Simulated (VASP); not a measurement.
# SnF4 (I4/mmm) in VASP: further runs

The runs below take SnF4 through single point, with PBEsol.

Program: VASP 6.6.1. These are calculated values, not measurements. Logs are shortened: lines on timing, memory, paths and dates and some standing lists are left out, and cuts for length are marked.

## 1. The cell of the first run

The structure is tetragonal, space group I4/mmm (No. 139). The conventional cell has a = 4.212 Å, b = 4.212 Å, c = 8.247 Å, α = 90.00°, β = 90.00°, γ = 90.00°. Within 2.6 Å of Sn (site symmetry 4/mmm) lie 6 F at 1.95 to 2.11 Å. F (site symmetry 4mm) has 1 Sn at 1.95 Å within 2.6 Å. Within 3.1 Å of F (site symmetry mmm) lie 2 Sn at 2.11 Å and 12 F at 2.87 to 3.02 Å.

## 2. Single point, PBEsol (strain +0.040 along x and y, +0.040 along z)

INCAR reads:

```
ALGO = Normal ; EDIFF = 1E-6
ENCUT = 520 ; GGA = PS
ISIF = 2 ; ISMEAR = 0
LASPH = T ; LCHARG = F
LREAL = F ; LWAVE = F
NBANDS = 29 ; NELM = 60
PREC = Accurate ; SIGMA = 0.05
```

KPOINTS reads:

```
k-points
0
Gamma
  8 8 8
```

POSCAR reads:

```
SnF4
1.0
   -2.1060000000      2.1060000000      4.1236000000
    2.1060000000     -2.1060000000      4.1236000000
    2.1060000000      2.1060000000     -4.1236000000
Sn F
1 4
Direct
    0.0000000000      0.0000000000      0.0000000000
    0.2370000000      0.2370000000      0.0000000000
    0.7630000000      0.7630000000      0.0000000000
    0.5000000000      0.0000000000      0.5000000000
    0.0000000000      0.5000000000      0.5000000000
```

Potentials or basis: VASP PAW PBE potentials, release 64 (Sn_d, F).

The run is started by

```sh
cat potpaw_PBE.64/Sn_d/POTCAR potpaw_PBE.64/F/POTCAR > POTCAR
mpirun -np 1 vasp_std > vasp.out
```

OUTCAR:

```text
EDIFF = 1E-6
   ENCUT = 520
   GGA = PS
   ISIF = 2
   ISMEAR = 0
   LASPH = T
   LREAL = F
   NELM = 60
   PREC = Accurate

 ion  position               nearest neighbor table
   1  0.000  0.000  0.000-   2 1.95   3 1.95   4 2.11   5 2.11   5 2.11   4 2.11
   2  0.237  0.237  0.000-   1 1.95
   3  0.763  0.763  0.000-   1 1.95
   4  0.500  0.000  0.500-   1 2.11   1 2.11
   5  0.000  0.500  0.500-   1 2.11   1 2.11

  LATTYP: Found a body centered tetragonal cell.
 ALAT       =     4.2120000000
 C/A-ratio  =     1.9580246914

  Lattice vectors:

 A1 = (  -2.1060000000,   2.1060000000,   4.1236000000)
 A2 = (   2.1060000000,  -2.1060000000,   4.1236000000)
 A3 = (   2.1060000000,   2.1060000000,  -4.1236000000)

Analysis of symmetry for initial positions (statically):
=====================================================================
 Subroutine PRICEL returns:
 Original cell was already a primitive cell.

 Routine SETGRP: Setting up the symmetry group for a
 body centered tetragonal supercell.

 Subroutine GETGRP returns: Found 16 space group operations
 (whereof 16 operations were pure point group operations)
 out of a pool of 16 trial point group operations.

The static configuration has the point symmetry D_4h.

Analysis of symmetry for dynamics (positions and initial velocities):
=====================================================================
 Subroutine PRICEL returns:
 Original cell was already a primitive cell.

 Routine SETGRP: Setting up the symmetry group for a
 body centered tetragonal supercell.

 Subroutine GETGRP returns: Found 16 space group operations
 (whereof 16 operations were pure point group operations)
 out of a pool of 16 trial point group operations.

The dynamic configuration has the point symmetry D_4h.

 Subroutine INISYM returns: Found 16 space group operations
 (whereof 16 operations are pure point group operations),
 and found     1 'primitive' translations

----------------------------------------------------------------------------------------

                                     Primitive cell

  volume of cell :      73.1566

  direct lattice vectors                    reciprocal lattice vectors
[... 90 lines left out ...]
   LASPH  =      T    aspherical Exc in radial PAW
   ENCUT  =  520.0 eV  38.22 Ry    6.18 a.u.   9.46  9.46  9.46*2*pi/ulx,y,z
   NELM   =     60;   NELMIN=  2; NELMDL= -5     # of ELM steps
   EDIFF  = 0.1E-05   stopping-criterion for ELM
   LREAL  =      F    real-space projection
   EDIFFG = 0.1E-04   stopping-criterion for IOM
   NSW    =      0    number of steps for IOM
   IBRION =     -1    ionic relax: 0-MD 1-quasi-New 2-CG
   NFREE  =      0    steps in history (QN), initial steepest desc. (CG)
   ISIF   =      2    stress and relaxation
   ISYM   =      2    0-nonsym 1-usesym 2-fastsym
   POTIM  = 0.5000    time-step for ionic-motion
   TEBEG  =    0.0;   TEEND  =   0.0 temperature during run
   PSTRESS=    0.0 pullay stress
   NELECT =      42.0000    total number of electrons
   NUPDOWN=      -1.0000    fix difference up-down
   EMIN   =  10.00;   EMAX   =-10.00  energy-range for DOS
   EFERMI =   0.00;   METHOD = LEGACY
   ISMEAR =     0;   SIGMA  =   0.05  broadening in eV -4-tet -1-fermi 0-gaus
   EFERMI_NEDOS =   21; number of points for ismear=-14 and -15
   IALGO  =     38    algorithm
   IMIX   =      4    mixing-type and parameters
     AMIX     =   0.40;   BMIX     =  1.00
     AMIX_MAG =   1.60;   BMIX_MAG =  1.00
  volume/ion in A,a.u.               =      14.63        98.74
  Fermi-wavevector in a.u.,A,eV,Ry     =   1.360630  2.571219 25.188672  1.851315
  Thomas-Fermi vector in A             =   2.487276
   LORBIT       =      0    0 simple, 1 ext, 2 COOP (PROOUT), +10 PAW based schemes
   GGA     = PS    functional components
   LHFCALC =     F    Hartree Fock is set to
   AEXX    =    0.0000 exact exchange contribution
   IVDW    =     0    specifies the selected vdW correction
   LEPSILON=     F    determine dielectric tensor
   LRPA    =     F    only Hartree local field effects (RPA)
 non-spin polarized calculation
 Gauss-broadening in eV      SIGMA  =   0.05
  energy-cutoff  :      520.00
  volume of cell :       73.16
 maximum number of plane-waves:      1991
 NGX is ok and might be reduce to    40
   NGX = 19   NGY = 19   NGZ = 19

 number of electron      42.0000022 magnetization

 Free energy of the ion-electron system (eV)
  ---------------------------------------------------
  ext. energy  EPLUGINS =         0.00000000
  ---------------------------------------------------
  free energy    TOTEN  =       -23.71086556 eV

  energy without entropy =      -23.71086556  energy(sigma->0) =      -23.71086556

 E-fermi :  -0.8730     XC(G=0):  -9.3533

 val. band max:       -1.0841036654   @ k =   0.5000   0.5000   0.0000
 cond. band min:       1.4215116408   @ k =   0.0000   0.0000   0.0000
 fundamental gap:      2.5056153062
 Fermi energy:        -0.8730389783

 k-point     1 :       0.0000    0.0000    0.0000
  band No.  band energies     occupation
      1     -22.8018      2.00000
      2     -22.6407      2.00000
      3     -22.0991      2.00000
      4     -20.6984      2.00000
      5     -20.4588      2.00000
      6     -20.3032      2.00000
[... 757 lines left out ...]
     28      14.0868      0.00000
     29      15.1886      0.00000

 [... further k-points ...]

------------------------ aborting loop because EDIFF is reached ----------------------------------------

  FORCE on cell =-STRESS in cart. coord.  units (eV):
  Direction    XX          YY          ZZ          XY          YZ          ZX
  --------------------------------------------------------------------------------------
  -------------------------------------------------------------------------------------
  Total       -2.9595613     -2.9595613     -5.2751687      0.0000000      0.0000000      0.0000000
  in kB      -64.8163639    -64.8163639   -115.5297094      0.0000000      0.0000000      0.0000000
  external PRESSURE =     -81.7208124 kB  Pullay stress =       0.0000000 kB

 VOLUME and BASIS-vectors are now :
 -----------------------------------------------------------------------------
  energy-cutoff  :      520.00
  volume of cell :       73.16
      direct lattice vectors                 reciprocal lattice vectors
    -2.106000000  2.106000000  4.123600000     0.000000000  0.237416904  0.121253274
     2.106000000 -2.106000000  4.123600000     0.237416904  0.000000000  0.121253274
     2.106000000  2.106000000 -4.123600000     0.237416904  0.237416904  0.000000000

 POSITION                                       TOTAL-FORCE (eV/Angst)
 -----------------------------------------------------------------------------------
      0.00000      0.00000      0.00000         0.000000      0.000000      0.000000
      0.00000      0.00000      1.95459        -0.000000     -0.000000     -1.275465
      0.00000      0.00000      6.29261        -0.000000     -0.000000      1.275465
      0.00000      2.10600      0.00000         0.000000      0.000000      0.000000
      2.10600      0.00000      0.00000         0.000000      0.000000      0.000000
 -----------------------------------------------------------------------------------
    total drift:                                0.000000      0.000000     -0.000000

  FREE ENERGIE OF THE ION-ELECTRON SYSTEM (eV)
  ---------------------------------------------------
  free  energy   TOTEN  =       -23.7108655577 eV

  energy  without entropy=      -23.7108655577  energy(sigma->0) =      -23.71086556
```

OSZICAR:

```text
N       E                     dE             d eps       ncg     rms          rms(c)
DAV:   1     0.493434908888E+03    0.49343E+03   -0.21958E+04  3714   0.188E+03
DAV:   2     0.314840591899E+02   -0.46195E+03   -0.43826E+03  4000   0.566E+02
DAV:   3    -0.245641120897E+02   -0.56048E+02   -0.55614E+02  3800   0.167E+02
DAV:   4    -0.264782182871E+02   -0.19141E+01   -0.19115E+01  4023   0.342E+01
DAV:   5    -0.265272978409E+02   -0.49080E-01   -0.49076E-01  3992   0.548E+00    0.100E+01
DAV:   6    -0.238870425365E+02    0.26403E+01   -0.69129E+00  5070   0.352E+01    0.482E+00
DAV:   7    -0.237712933159E+02    0.11575E+00   -0.46139E-01  4285   0.533E+00    0.232E+00
DAV:   8    -0.237102125718E+02    0.61081E-01   -0.10173E-01  4439   0.432E+00    0.430E-01
DAV:   9    -0.237104068117E+02   -0.19424E-03   -0.17757E-02  5166   0.133E+00    0.157E-01
DAV:  10    -0.237108691168E+02   -0.46231E-03   -0.33160E-03  4470   0.606E-01    0.723E-02
DAV:  11    -0.237108489771E+02    0.20140E-04   -0.18711E-04  4444   0.171E-01    0.338E-02
DAV:  12    -0.237108660011E+02   -0.17024E-04   -0.75161E-05  4094   0.906E-02    0.212E-02
DAV:  13    -0.237108650218E+02    0.97936E-06   -0.13874E-05  4759   0.386E-02    0.330E-03
DAV:  14    -0.237108655577E+02   -0.53598E-06   -0.14364E-06  2870   0.191E-02
   1 F= -.23710866E+02 E0= -.23710866E+02  d E =-.223422E-11
```

stdout:

```text
POSCAR found type information on POSCAR SnF
 POSCAR found :  2 types and       5 ions
 scaLAPACK will be used
 -----------------------------------------------------------------------------
|                                                                             |
|                                                                             |
|     You enforced a specific xc type in the INCAR file but a different       |
|     I HOPE YOU KNOW WHAT YOU ARE DOING!                                     |
|                                                                             |
 -----------------------------------------------------------------------------

 LDA part: xc-table for (Slater+PW92), standard interpolation
 POSCAR, INCAR and KPOINTS ok, starting setup
 FFT: planning ... GRIDC
 FFT: planning ... GRID_SOFT
 FFT: planning ... GRID
 WAVECAR not read
 entering main loop
```

Wall time 75 s (1 thread of Intel Xeon 6975P-C (Granite Rapids), shared host); peak memory 0.29 GiB.

What came out:

- Free energy: -23.7109 eV
- Pressure: -8.2 GPa
- Largest force: 1.275 eV/Å
- Band gap on the k mesh: 2.51 eV (least direct gap 2.69 eV)

Forces in eV/Å, atoms in the order of the input:
```
Sn   0.000  0.000  0.000
F    0.000  0.000 -1.275
F    0.000  0.000  1.275
F    0.000  0.000  0.000
F    0.000  0.000  0.000
```

Stress tensor (GPa, compression positive):
```
 -6.48   0.00   0.00
  0.00  -6.48   0.00
  0.00   0.00 -11.55
```

Levels at points of the mesh, in eV from the valence-band top:
| k point | band 19 | band 20 | band 21 | band 22 | band 23 | band 24 |
| --- | --- | --- | --- | --- | --- | --- |
| (0.00, 0.00, 0.00) | -1.00 | -0.19 | -0.19 | 2.51 | 11.03 | 11.53 |
| (0.50, 0.00, 0.00) | -0.60 | -0.52 | -0.39 | 4.79 | 8.42 | 10.85 |
| (0.50, 0.50, 0.00) | -0.50 | -0.24 | 0.00 | 6.40 | 7.87 | 8.33 |
| (0.50, 0.50, 0.50) | -0.84 | -0.13 | -0.13 | 3.41 | 9.69 | 11.89 |

Caveat: the cell differs from its parent crystal (strain +0.040 along x and y, +0.040 along z); the stress differs along the axes, from -12 to -6 GPa; the PAW data sets were made with another functional, which shifts forces and pressure a little; spin-orbit coupling is left out, which moves the levels of the heavy elements. A k mesh can miss the band edges.

## 3. Single point, PBEsol (strain +0.080 along x and y, +0.000 along z)

INCAR reads:

```
SYSTEM = SnF4
ALGO     = Normal         ! electronic algorithm
EDIFF    = 1E-7           ! SCF threshold, eV
ENCUT    = 520            ! plane-wave cutoff, eV
GGA      = PS             ! functional
ISIF     = 2              ! what is computed and relaxed
ISMEAR   = 0              ! smearing method
LASPH    = .TRUE.         ! aspherical terms in the spheres
LCHARG   = .FALSE.        ! write CHGCAR
LREAL    = .FALSE.        ! projectors in reciprocal space
LWAVE    = .FALSE.        ! write WAVECAR
NBANDS   = 29             ! bands
NELM     = 100            ! most SCF steps
PREC     = Accurate       ! precision mode
SIGMA    = 0.05           ! smearing width, eV
```

KPOINTS reads:

```
k-points
0
G
  8 8 8
  0 0 0
```

Changes to POSCAR since step 2:

```diff
@@ -2,5 +2,5 @@
 1.0
-   -2.1060000000      2.1060000000      4.1236000000
-    2.1060000000     -2.1060000000      4.1236000000
-    2.1060000000      2.1060000000     -4.1236000000
+   -2.1870000000      2.1870000000      3.9650000000
+    2.1870000000     -2.1870000000      3.9650000000
+    2.1870000000      2.1870000000     -3.9650000000
 Sn F
```

Potentials or basis: VASP PAW PBE potentials, release 64 (Sn_d, F).

The run is started by

```sh
cat potpaw_PBE.64/Sn_d/POTCAR potpaw_PBE.64/F/POTCAR > POTCAR
mpirun -np 1 vasp_std > vasp.out
```

Run time: 96 s. Hardware: 1 thread of Intel Xeon 6975P-C (Granite Rapids), shared host; peak memory 0.29 GiB.

The run converged. Its results:

```yaml
Free_energy: -23.4754 eV
Pressure: -7.7 GPa
Largest_force: 0.132 eV/Å
Band_gap_on_the_k_mesh: 3.02 eV (least direct gap 3.29 eV)
```

Forces in eV/Å, atoms in the order of the input:
```
Sn   0.000  0.000  0.000
F    0.000  0.000  0.132
F    0.000  0.000 -0.132
F    0.000  0.000  0.000
F    0.000  0.000  0.000
```

Stress tensor (GPa, compression positive):
```
-12.24   0.00   0.00
  0.00 -12.24   0.00
  0.00   0.00   1.38
```

Levels at points of the mesh, in eV from the valence-band top:
```
           k point  band 18  band 19  band 20  band 21  band 22  band 23  band 24  band 25
(0.00, 0.00, 0.00)    -0.73    -0.46    -0.28    -0.28     3.02    11.35    11.35    11.45
(0.50, 0.00, 0.00)    -0.62    -0.42    -0.41    -0.12     5.12     8.48    11.06    11.46
(0.50, 0.50, 0.00)    -0.49    -0.27    -0.12     0.00     6.56     7.97     8.39    11.10
(0.50, 0.50, 0.50)    -0.47    -0.47    -0.28    -0.28     3.94    10.24    11.65    11.65
```

Caveat: the cell differs from its parent crystal (strain +0.080 along x and y, +0.000 along z); the stress differs along the axes, from -12 to 1 GPa; the PAW data sets were made with another functional, which shifts forces and pressure a little; spin-orbit coupling is left out, which moves the levels of the heavy elements.
